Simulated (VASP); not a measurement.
# InSnTe2 (R-3m) in VASP: notebook

Runs on InSnTe2. Level: PBEsol. Tasks: single point.

Everything below comes from runs of VASP 6.6.1. Logs are shortened: lines on timing, memory, paths and dates and some standing lists are left out, and cuts for length are marked.

## Step 1: The cell of the first run

It takes space group R-3m (No. 166, trigonal). Conventional cell: a = 4.405 Å, b = 4.405 Å, c = 21.392 Å, α = 90.00°, β = 90.00°, γ = 120.00°. Within 4.1 Å of Te (site symmetry 3m) lie 3 In at 3.09 Å and 3 Sn at 3.12 Å. Sn (site symmetry -3m) has 6 Te at 3.12 Å within 4.1 Å. Within 4.1 Å of In (site symmetry -3m) lie 6 Te at 3.09 Å.

## Step 2: Single point, PBEsol (29.95 Å³/atom)

INCAR reads:

```
SYSTEM = InSnTe2
ALGO     = Normal         ! electronic algorithm
EDIFF    = 1E-6           ! SCF threshold, eV
ENCUT    = 500            ! plane-wave cutoff, eV
GGA      = PS             ! functional
GGA_COMPAT= .FALSE.      
ISIF     = 2              ! what is computed and relaxed
ISMEAR   = -1             ! smearing method
LASPH    = .TRUE.         ! aspherical terms in the spheres
LCHARG   = .FALSE.        ! write CHGCAR
LREAL    = .FALSE.        ! projectors in reciprocal space
LWAVE    = .FALSE.        ! write WAVECAR
NBANDS   = 28             ! bands
NELM     = 120            ! most SCF steps
PREC     = Accurate       ! precision mode
SIGMA    = 0.05           ! smearing width, eV
```

KPOINTS reads:

```
k-points
0
G
  7 7 7
  0 0 0
```

POSCAR reads:

```
InSnTe2
1.0
    2.2022590763      1.2714748705      7.1306481331
   -2.2022590763      1.2714748705      7.1306481331
    0.0000000000     -2.5429497411      7.1306481331
Te Sn In
2 1 1
Direct
    0.2508772100      0.2508772100      0.2508772100
    0.7491227900      0.7491227900      0.7491227900
    0.5000000000      0.5000000000      0.5000000000
    0.0000000000      0.0000000000      0.0000000000
```

Potentials or basis: VASP PAW PBE potentials, release 64 (Te, Sn_d, In_d).

Command:

```bash
cat potpaw_PBE.64/Te/POTCAR potpaw_PBE.64/Sn_d/POTCAR potpaw_PBE.64/In_d/POTCAR > POTCAR
mpirun -np 1 vasp_std > vasp.out
```

OUTCAR:

```text
SYSTEM = InSnTe2
   EDIFF = 1E-6
   ENCUT = 500
   GGA = PS
   ISIF = 2
   ISMEAR = -1
   LASPH = .TRUE.
   LREAL = .FALSE.
   NELM = 120
   PREC = Accurate

 ion  position               nearest neighbor table
   1  0.251  0.251  0.251-   4 3.09   4 3.09   4 3.09   3 3.12   3 3.12   3 3.12
   2  0.749  0.749  0.749-   4 3.09   4 3.09   4 3.09   3 3.12   3 3.12   3 3.12
   3  0.500  0.500  0.500-   1 3.12   1 3.12   2 3.12   2 3.12   1 3.12   2 3.12
   4  0.000  0.000  0.000-   2 3.09   2 3.09   1 3.09   1 3.09   2 3.09   1 3.09

  LATTYP: Found a trigonal (rhomboedric) cell.
 ALAT       =     7.5705175638
 COS(alpha) =     0.8307550690

  Lattice vectors:

 A1 = (   2.2022590763,   1.2714748705,   7.1306481331)
 A2 = (  -2.2022590763,   1.2714748705,   7.1306481331)
 A3 = (   0.0000000000,  -2.5429497411,   7.1306481331)

Analysis of symmetry for initial positions (statically):
=====================================================================
 Subroutine PRICEL returns:
 Original cell was already a primitive cell.

 Routine SETGRP: Setting up the symmetry group for a
 trigonal (rhombohedral) supercell.

 Subroutine GETGRP returns: Found 12 space group operations
 (whereof 12 operations were pure point group operations)
 out of a pool of 12 trial point group operations.

The static configuration has the point symmetry D_3d.

Analysis of symmetry for dynamics (positions and initial velocities):
=====================================================================
 Subroutine PRICEL returns:
 Original cell was already a primitive cell.

 Routine SETGRP: Setting up the symmetry group for a
 trigonal (rhombohedral) supercell.

 Subroutine GETGRP returns: Found 12 space group operations
 (whereof 12 operations were pure point group operations)
 out of a pool of 12 trial point group operations.

The dynamic configuration has the point symmetry D_3d.

 Subroutine INISYM returns: Found 12 space group operations
 (whereof 12 operations are pure point group operations),
 and found     1 'primitive' translations

----------------------------------------------------------------------------------------

                                     Primitive cell

  volume of cell :     119.7999

  direct lattice vectors                    reciprocal lattice vectors
     2.202259076  1.271474871  7.130648133     0.227039591  0.131081369  0.046746569
    -2.202259076  1.271474871  7.130648133    -0.227039591  0.131081369  0.046746569
     0.000000000 -2.542949741  7.130648133     0.000000000 -0.262162738  0.046746569

  length of vectors
     7.570517564  7.570517564  7.570517564     0.266297846  0.266297846  0.266297846

  position of ions in fractional coordinates (direct lattice)
     0.250877210  0.250877210  0.250877210
     0.749122790  0.749122790  0.749122790
     0.500000000  0.500000000  0.500000000
     0.000000000  0.000000000  0.000000000

  ion indices of the primitive-cell ions
   primitive index   ion index
                 1           1
                 2           2
                 3           3
                 4           4

----------------------------------------------------------------------------------------

 KPOINTS: k-points

Automatic generation of k-mesh.
 Grid dimensions read from file:
 generate k-points for:    7    7    7

 Generating k-lattice:

  Cartesian coordinates                     Fractional coordinates (reciprocal lattice)
     0.032434227  0.018725910  0.006678081     0.142857143 -0.000000000  0.000000000
    -0.032434227  0.018725910  0.006678081    -0.000000000  0.142857143  0.000000000
     0.000000000 -0.037451820  0.006678081     0.000000000  0.000000000  0.142857143

  Length of vectors
     0.038042549  0.038042549  0.038042549

  Shift w.r.t. Gamma in fractional coordinates (k-lattice)
     0.000000000  0.000000000  0.000000000

 Subroutine IBZKPT returns following result:
 ===========================================

 Found     44 irreducible k-points:

 Following reciprocal coordinates:
            Coordinates               Weight
  0.000000  0.000000  0.000000      1.000000
  0.142857 -0.000000  0.000000      6.000000
  0.285714 -0.000000  0.000000      6.000000
  0.428571 -0.000000  0.000000      6.000000
  0.142857  0.142857  0.000000      6.000000
  0.285714  0.142857  0.000000     12.000000
[... 16 lines left out ...]
  0.285714  0.285714  0.142857      6.000000
  0.428571  0.285714  0.142857     12.000000
 [... further k-points ...]
   k-points           NKPTS =     44   k-points in BZ     NKDIM =     44   number of bands    NBANDS=     28
   number of dos      NEDOS =    301   number of ions     NIONS =      4
   total plane-waves  NPLWV = 175616
   dimension x,y,z NGX =    56 NGY =   56 NGZ =   56
   dimension x,y,z NGXF=   112 NGYF=  112 NGZF=  112
   ions per type =               2   1   1
   NGX,Y,Z   is equivalent  to a cutoff of  12.30, 12.30, 12.30 a.u.
   NGXF,Y,Z  is equivalent  to a cutoff of  24.59, 24.59, 24.59 a.u.
 SYSTEM =  InSnTe2
   PREC   = accura    normal or accurate (medium, high low for compatibility)
   ISTART =      0    job   : 0-new  1-cont  2-samecut
   ICHARG =      2    charge: 1-file 2-atom 10-const
   ISPIN  =      1    spin polarized calculation?
   LNONCOLLINEAR =      F non collinear calculations
   LSORBIT =      F    spin-orbit coupling
   LASPH  =      T    aspherical Exc in radial PAW
   ENCUT  =  500.0 eV  36.75 Ry    6.06 a.u.  13.80 13.80 13.80*2*pi/ulx,y,z
   NELM   =    120;   NELMIN=  2; NELMDL= -5     # of ELM steps
   EDIFF  = 0.1E-05   stopping-criterion for ELM
   LREAL  =      F    real-space projection
   EDIFFG = 0.1E-04   stopping-criterion for IOM
   NSW    =      0    number of steps for IOM
   IBRION =     -1    ionic relax: 0-MD 1-quasi-New 2-CG
   NFREE  =      0    steps in history (QN), initial steepest desc. (CG)
   ISIF   =      2    stress and relaxation
   ISYM   =      2    0-nonsym 1-usesym 2-fastsym
   POTIM  = 0.5000    time-step for ionic-motion
   TEBEG  =    0.0;   TEEND  =   0.0 temperature during run
   PSTRESS=    0.0 pullay stress
   NELECT =      39.0000    total number of electrons
   NUPDOWN=      -1.0000    fix difference up-down
   EMIN   =  10.00;   EMAX   =-10.00  energy-range for DOS
   EFERMI =   0.00;   METHOD = LEGACY
   ISMEAR =    -1;   SIGMA  =   0.05  broadening in eV -4-tet -1-fermi 0-gaus
   EFERMI_NEDOS =   21; number of points for ismear=-14 and -15
   IALGO  =     38    algorithm
   IMIX   =      4    mixing-type and parameters
     AMIX     =   0.40;   BMIX     =  1.00
     AMIX_MAG =   1.60;   BMIX_MAG =  1.00
  volume/ion in A,a.u.               =      29.95       202.11
  Fermi-wavevector in a.u.,A,eV,Ry     =   1.126188  2.128187 17.256260  1.268299
  Thomas-Fermi vector in A             =   2.262869
   LORBIT       =      0    0 simple, 1 ext, 2 COOP (PROOUT), +10 PAW based schemes
   GGA     = PS    functional components
   LHFCALC =     F    Hartree Fock is set to
   AEXX    =    0.0000 exact exchange contribution
   IVDW    =     0    specifies the selected vdW correction
   LEPSILON=     F    determine dielectric tensor
   LRPA    =     F    only Hartree local field effects (RPA)
 non-spin polarized calculation
  energy-cutoff  :      500.00
  volume of cell :      119.80
 maximum number of plane-waves:      3059
   NGX = 27   NGY = 27   NGZ = 27

 number of electron      39.0000001 magnetization

 Free energy of the ion-electron system (eV)
  ---------------------------------------------------
  ext. energy  EPLUGINS =         0.00000000
  ---------------------------------------------------
  free energy    TOTEN  =       -15.37208099 eV

  energy without entropy =      -15.35382933  energy(sigma->0) =      -15.36295516

 E-fermi :   6.6832     XC(G=0):  -9.7845

 val. band max:        6.6597056712   @ k =  -0.2857   0.2857   0.1429
 cond. band min:       6.6969608653   @ k =  -0.1429   0.4286   0.1429
 fundamental gap:      0.0372551942
 Fermi energy:         6.6832454458

 k-point     1 :       0.0000    0.0000    0.0000
  band No.  band energies     occupation
      1     -14.7199      2.00000
      2     -14.7199      2.00000
      3     -14.7089      2.00000
      4     -14.7046      2.00000
      5     -14.7046      2.00000
      6      -7.7187      2.00000
[... 20 lines left out ...]
     27      12.0005      0.00000
     28      12.0006      0.00000

 k-point     2 :       0.1429   -0.0000    0.0000
  band No.  band energies     occupation
      1     -14.7219      2.00000
      2     -14.7191      2.00000
      3     -14.7080      2.00000
      4     -14.7049      2.00000
      5     -14.7036      2.00000
      6      -7.7367      2.00000
[... 20 lines left out ...]
     27      11.6240      0.00000
     28      12.7671      0.00000

 k-point     3 :       0.2857   -0.0000    0.0000
  band No.  band energies     occupation
      1     -14.7265      2.00000
      2     -14.7181      2.00000
      3     -14.7076      2.00000
      4     -14.7035      2.00000
      5     -14.7008      2.00000
      6      -7.7774      2.00000
[... 20 lines left out ...]
     27      12.4148      0.00000
     28      13.0357      0.00000

 k-point     4 :       0.4286   -0.0000    0.0000
  band No.  band energies     occupation
      1     -14.7303      2.00000
      2     -14.7177      2.00000
      3     -14.7084      2.00000
      4     -14.7013      2.00000
      5     -14.6980      2.00000
      6      -7.8090      2.00000
[... 578 lines left out ...]
     27      12.1205      0.00000
     28      12.6537      0.00000

 k-point    23 :       0.2857    0.2857    0.1429
  band No.  band energies     occupation
      1     -14.7219      2.00000
      2     -14.7191      2.00000
      3     -14.7080      2.00000
      4     -14.7049      2.00000
      5     -14.7036      2.00000
      6      -7.7370      2.00000
[... 20 lines left out ...]
     27      12.1460      0.00000
     28      12.3680      0.00000

 k-point    24 :       0.4286    0.2857    0.1429
  band No.  band energies     occupation
      1     -14.7246      2.00000
      2     -14.7189      2.00000
      3     -14.7065      2.00000
      4     -14.7053      2.00000
      5     -14.7015      2.00000
      6      -7.7628      2.00000
[... 20 lines left out ...]
     27      11.4791      0.00000
     28      12.6998      0.00000

 [... further k-points ...]
[... 5 lines left out ...]
  --------------------------------------------------------------------------------------
  -------------------------------------------------------------------------------------
  Total        0.3074877      0.3074877      0.0258798      0.0000000     -0.0000000     -0.0000000
  in kB        4.1122724      4.1122724      0.3461103      0.0000000     -0.0000000     -0.0000000
  external PRESSURE =       2.8568850 kB  Pullay stress =       0.0000000 kB

 VOLUME and BASIS-vectors are now :
 -----------------------------------------------------------------------------
  energy-cutoff  :      500.00
  volume of cell :      119.80
      direct lattice vectors                 reciprocal lattice vectors
     2.202259076  1.271474871  7.130648133     0.227039591  0.131081369  0.046746569
    -2.202259076  1.271474871  7.130648133    -0.227039591  0.131081369  0.046746569
     0.000000000 -2.542949741  7.130648133     0.000000000 -0.262162738  0.046746569

 POSITION                                       TOTAL-FORCE (eV/Angst)
 -----------------------------------------------------------------------------------
      0.00000     -0.00000      5.36675        -0.000000     -0.000000      0.005582
      0.00000     -0.00000     16.02519        -0.000000      0.000000     -0.005582
      0.00000     -0.00000     10.69597         0.000000     -0.000000     -0.000000
      0.00000      0.00000      0.00000        -0.000000     -0.000000      0.000000
 -----------------------------------------------------------------------------------
    total drift:                                0.000000     -0.000000      0.000000

  FREE ENERGIE OF THE ION-ELECTRON SYSTEM (eV)
  ---------------------------------------------------
  free  energy   TOTEN  =       -15.3720809922 eV

  energy  without entropy=      -15.3538293324  energy(sigma->0) =      -15.36295516
```

Run time: 2 min. Hardware: 1 thread of Intel Xeon 6975P-C (Granite Rapids), shared host; peak memory 0.49 GiB.

What came out:

| Quantity | Value |
| --- | --- |
| Free energy | -15.3721 eV |
| Pressure | 0.3 GPa |
| Largest force | 0.006 eV/Å |
| Band gap on the k mesh | zero (an odd number of electrons rules out a gap without spin polarisation) |

Forces in eV/Å, atoms in the order of the input:
```
Te   0.000  0.000  0.006
Te   0.000  0.000 -0.006
Sn   0.000  0.000  0.000
In   0.000  0.000  0.000
```

Levels at points of the mesh, in eV from the Fermi level:
```
           k point  band 16  band 17  band 18  band 19  band 20  band 21  band 22  band 23
(0.00, 0.00, 0.00)    -1.67    -1.59    -1.36    -1.36     0.71     1.26     1.26     1.42
```

Caveat: the PAW data sets were made with another functional, which shifts forces and pressure a little; spin-orbit coupling is left out, which moves the levels of the heavy elements.

[end of part 1 of 2]
